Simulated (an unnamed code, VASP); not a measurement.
# GaN: VASP beside the unnamed code, part 2 of 2

Aim: how closely do two programs agree when they are given the same cell, functional and k mesh? The structure shown is the start of the unnamed-code relaxation below; VASP solves that cell, so the two are compared at the walk's first step.

VASP 6.6.1 and the unnamed code.

So far. Step 3 (VASP: single point, PBE, start cell, pair 1): The run ends at a pressure of 13.83 GPa, with forces up to 0.14 eV/Å.

## (6) VASP: single point, PBE, start cell, pair 2

Level of this step: PBE; plane waves and PAW (N, Ga_d) (VASP).

The same cell, functional and mesh now go to VASP, with its own data sets.

INCAR reads:

```
SYSTEM = GaN
PREC = Accurate
ENCUT = 520
EDIFF = 1E-06
NELM = 120
ISMEAR = 0
SIGMA = 0.01
LREAL = .FALSE.
ALGO = Normal
GGA = PE
NBANDS = 15
LORBIT = 11
LWAVE = .FALSE.
LCHARG = .FALSE.
ISIF = 2
LASPH = .TRUE.
GGA_COMPAT = .FALSE.
EFERMI = MIDGAP
KPAR = 2
```

POSCAR reads:

```
GaN
1.0
    0.0583850000      2.2645660000      2.2645660000
    2.2645660000      0.0583850000      2.2645660000
    2.2645660000      2.2645660000      0.0583850000
N Ga
1 1
Direct
    0.2485739017      0.2485739017      0.2485739017
    0.0014260438      0.0014260438      0.0014260438
```

KPOINTS reads:

```
Automatic mesh
0
Gamma
16 16 16
0 0 0
```

Potentials, in the order of the species: N and Ga_d (PBE family, release 64).

Command:

```sh
> mpirun -np 2 vasp_std
```

Numbers of over 12 decimals in the logs are rounded to 6 here.

Output:

```text
[... set-up lines as in an earlier step ...]
 entering main loop
       N       E                     dE             d eps       ncg     rms          rms(c)
DAV:   1     0.813742246575E+02    0.81374E+02   -0.95385E+03 14058   0.217E+03
DAV:   2    -0.833337720371E+01   -0.89708E+02   -0.83957E+02 14379   0.334E+02
DAV:   3    -0.140691658303E+02   -0.57358E+01   -0.57102E+01 14043   0.741E+01
DAV:   4    -0.141382609368E+02   -0.69095E-01   -0.69081E-01 15827   0.874E+00
[...]
DAV:  11    -0.120938658891E+02    0.82792E-04   -0.28201E-04 18548   0.260E-01    0.114E-02
DAV:  12    -0.120938718204E+02   -0.59313E-05   -0.27463E-05 14483   0.600E-02    0.103E-02
DAV:  13    -0.120938716477E+02    0.17268E-06   -0.95504E-07 13077   0.134E-02
   1 F= -.12093872E+02 E0= -.12093872E+02  d E =0.000000E+00
```

Hardware: 2 MPI ranks of Intel Xeon Platinum 8259CL at 2.50GHz (Skylake/Cascade Lake), shared host.

From OUTCAR (step 6):

```text
  Total        1.4229309      1.4229309      1.4229309     -0.6232953     -0.6232953     -0.6232953
  in kB      102.1020401    102.1020401    102.1020401    -44.7243944    -44.7243944    -44.7243944
  external PRESSURE =     102.1020401 kB  Pullay stress =       0.0000000 kB

 POSITION                                       TOTAL-FORCE (eV/Angst)
 -----------------------------------------------------------------------------------
      1.14034      1.14034      1.14034        -0.068968     -0.068968     -0.068968
      0.00654      0.00654      0.00654         0.068968      0.068968      0.068968
 -----------------------------------------------------------------------------------
    total drift:                                0.000110      0.000110      0.000110

  FREE ENERGIE OF THE ION-ELECTRON SYSTEM (eV)
  ---------------------------------------------------
  free  energy   TOTEN  =       -12.0938716477 eV

  energy  without entropy=      -12.0938716477  energy(sigma->0) =      -12.09387165

[... 1 part as in an earlier step ...]

[... 2 further parts left out ...]
[key lines of the parts left out:]
E-fermi :   6.5172
```

The run ends at a pressure of 10.21 GPa, with forces up to 0.12 eV/Å.

## (7) Side by side

Forces (eV/Å; atoms numbered as in POSCAR):

```csv
atom,"unnamed code x, y, z","VASP x, y, z"
N1,"-0.072, -0.072, -0.072","-0.069, -0.069, -0.069"
Ga2,"0.072, 0.072, 0.072","0.069, 0.069, 0.069"
```

The forces differ by 2.8 meV/Å r.m.s., which is 4.0 % of the r.m.s. force of 0.069 eV/Å (both taken over all components).

## (8) the unnamed code: relaxation, PBE

The two programs are compared at the cell with which this relaxation starts, whose forces are those of its first step. The cell compared in this pair holds 22.69 Å³, against 22.33 Å³ for the pair before.

The structure compared here is the start of the unnamed-code relaxation; VASP solves that cell, so the two are compared at the walk's first step.

input.yaml reads:

```yaml
crystal:
  lattice:
    - [0.0366797795, 2.2656056073, 2.2656056073]
    - [2.2656056073, 0.0366797795, 2.2656056073]
    - [2.2656056073, 2.2656056073, 0.0366797795]
  atoms:
    - { symbol: "N", position: [0.2493179201, 0.2493179201, 0.2493179201] }
    - { symbol: Ga, position: [0.0006820799, 0.0006820799, 0.0006820799] }
  conventional_axes: [[-1, 1, 0], [0, -1, 1], [1, 1, 1]]
kpoints:
  mp_grid: { grid: [16, 16, 16] }
hamiltonian:
  xc: pbe
  pseudopotentials: { kind: paw, paw: { folder: soft_1 } }
scf:
  occupations: { method: fixed }
output:
  forces: true
  stress: true
  eigenvalues: true
relax:
  adjacent_minimum: "off"
  f_tol: 0.001
  max_steps: 60
  cell: { stress_tol: 0.01, fix: [a, b, gamma] }
```

Command:

```sh
> dft run input.yaml --threads 4 --pin off --max-ram 10240MiB --backend cpu --events-out ev --progress --plain --runs-dir out
```

Output:

```text
[...]
Crystal: 2 atoms, lattice volume = 22.694 Å³
Basis set: ecut = 420 eV, 435 PW (Γ), exchange–correlation on 48×48×48 points (8 copies of the dense FFT grid, shifted against one another)
Bands: 13, of which v1, the nominal top of the filled ones, is band 9 counted from 1 (8 counted from 0)
Symmetry: 6 space group operations
[...]
k-points: 417 of 4096 (time reversal used)
[...]
k-point 416: bands = [... 5 lower, -2.3119, 2.5278, 8.8622, 8.8622, 14.6363, 18.3259, 20.3998, 20.3998]
--- Relaxed structure (5 steps of the walk, 5 accepted, 2 SCFs on fresh bases) ---
[...]
cell:  # Å, volume = 22.7913 Å³
    - [0.043222, 2.272148, 2.272148]
    - [2.272148, 0.043222, 2.272148]
    - [2.272148, 2.272148, 0.043222]
  atoms:
    - { symbol: N, position: [0.248574, 0.248574, 0.248574] }
    - { symbol: Ga, position: [0.00142611, 0.00142611, 0.00142611] }
[key lines of the parts left out:]
SCF converged after 4 iterations
Free energy (F): -4167.887901 eV
Fermi energy:    9.770126 eV
P = ⅓ Tr σ = 5.8929 GPa (58.929 kbar)
```

Elapsed: 19 s, on 4 threads of Arm Neoverse V2, shared host; peak memory 0.47 GiB.

## (9) VASP: single point, PBE, start cell, pair 3

The same cell, functional and mesh now go to VASP, with its own data sets.

INCAR is that of step 6.

POSCAR reads:

```
GaN
1.0
    0.0366800000      2.2656060000      2.2656060000
    2.2656060000      0.0366800000      2.2656060000
    2.2656060000      2.2656060000      0.0366800000
N Ga
1 1
Direct
    0.2493178473      0.2493178473      0.2493178473
    0.0006821527      0.0006821527      0.0006821527
```

KPOINTS is that of step 6.

Command:

```sh
> mpirun -np 2 vasp_std
```

Output:

```text
[... set-up lines as in an earlier step ...]
 entering main loop
       N       E                     dE             d eps       ncg     rms          rms(c)
DAV:   1     0.845631974841E+02    0.84563E+02   -0.94948E+03 13763   0.216E+03
DAV:   2    -0.801853735548E+01   -0.92582E+02   -0.86236E+02 14366   0.340E+02
DAV:   3    -0.140664116864E+02   -0.60479E+01   -0.60211E+01 13861   0.755E+01
DAV:   4    -0.141421029121E+02   -0.75691E-01   -0.75674E-01 16076   0.914E+00
[...]
DAV:  11    -0.121269092831E+02    0.88032E-04   -0.29135E-04 18590   0.269E-01    0.989E-03
DAV:  12    -0.121269154482E+02   -0.61652E-05   -0.28797E-05 14382   0.600E-02    0.102E-02
DAV:  13    -0.121269152624E+02    0.18580E-06   -0.10172E-06 13734   0.123E-02
   1 F= -.12126915E+02 E0= -.12126915E+02  d E =0.000000E+00
```

OUTCAR, selected parts (step 9):

```text
  Total        0.9663684      0.9663684      0.9663684     -0.3967609     -0.3967609     -0.3967609
  in kB       68.2254129     68.2254129     68.2254129    -28.0112369    -28.0112369    -28.0112369
  external PRESSURE =      68.2254129 kB  Pullay stress =       0.0000000 kB

 POSITION                                       TOTAL-FORCE (eV/Angst)
 -----------------------------------------------------------------------------------
      1.13886      1.13886      1.13886        -0.059959     -0.059959     -0.059959
      0.00312      0.00312      0.00312         0.059959      0.059959      0.059959
 -----------------------------------------------------------------------------------
    total drift:                                0.000179      0.000179      0.000179

  FREE ENERGIE OF THE ION-ELECTRON SYSTEM (eV)
  ---------------------------------------------------
  free  energy   TOTEN  =       -12.1269152624 eV

  energy  without entropy=      -12.1269152624  energy(sigma->0) =      -12.12691526

[... 1 part as in an earlier step ...]

[... 2 further parts left out ...]
[key lines of the parts left out:]
E-fermi :   6.2793
```

The run ends at a pressure of 6.82 GPa, with forces up to 0.10 eV/Å.

## (10) Comparison

Forces (eV/Å; atoms numbered as in POSCAR):

| atom | unnamed code x, y, z | VASP x, y, z |
| --- | --- | --- |
| N1 | -0.062, -0.062, -0.062 | -0.060, -0.060, -0.060 |
| Ga2 | 0.062, 0.062, 0.062 | 0.060, 0.060, 0.060 |

The forces differ by 1.9 meV/Å r.m.s., which is 3.1 % of the r.m.s. force of 0.060 eV/Å (both taken over all components).

## (11) Summary of results

| Property | Result |
| --- | --- |
| r.m.s. force difference (single point, PBE, start cell, pair 1) | 3.7 meV/Å |
| r.m.s. force difference (single point, PBE, start cell, pair 2) | 2.8 meV/Å |
| r.m.s. force difference (single point, PBE, start cell, pair 3) | 1.9 meV/Å |

What this shows: The r.m.s. force difference is 3.7 meV/Å (single point, PBE, start cell, pair 1), within the 12 meV/Å picked in this series as the mark of a large difference. 12 further pairs of this series are not shown here. Such differences can come from data sets, numerical settings and the points named under the comparisons, not from the functional's error against experiment.

[Lines on the potential files, build, host, timing and source positions are cut from VASP's logs without a mark.]

[Logs are printed without paths, hosts, clocks, repeated set-up lines and the standing remarks that a program may print on its own settings, such as how far it seeks lower states.]

[Hosts, paths, dates, database ids (printed as entryN), source tags and the programs' standing remarks are cut or masked in the printed files.]

[VASP runs that did not converge can be left out without a line of their own.]
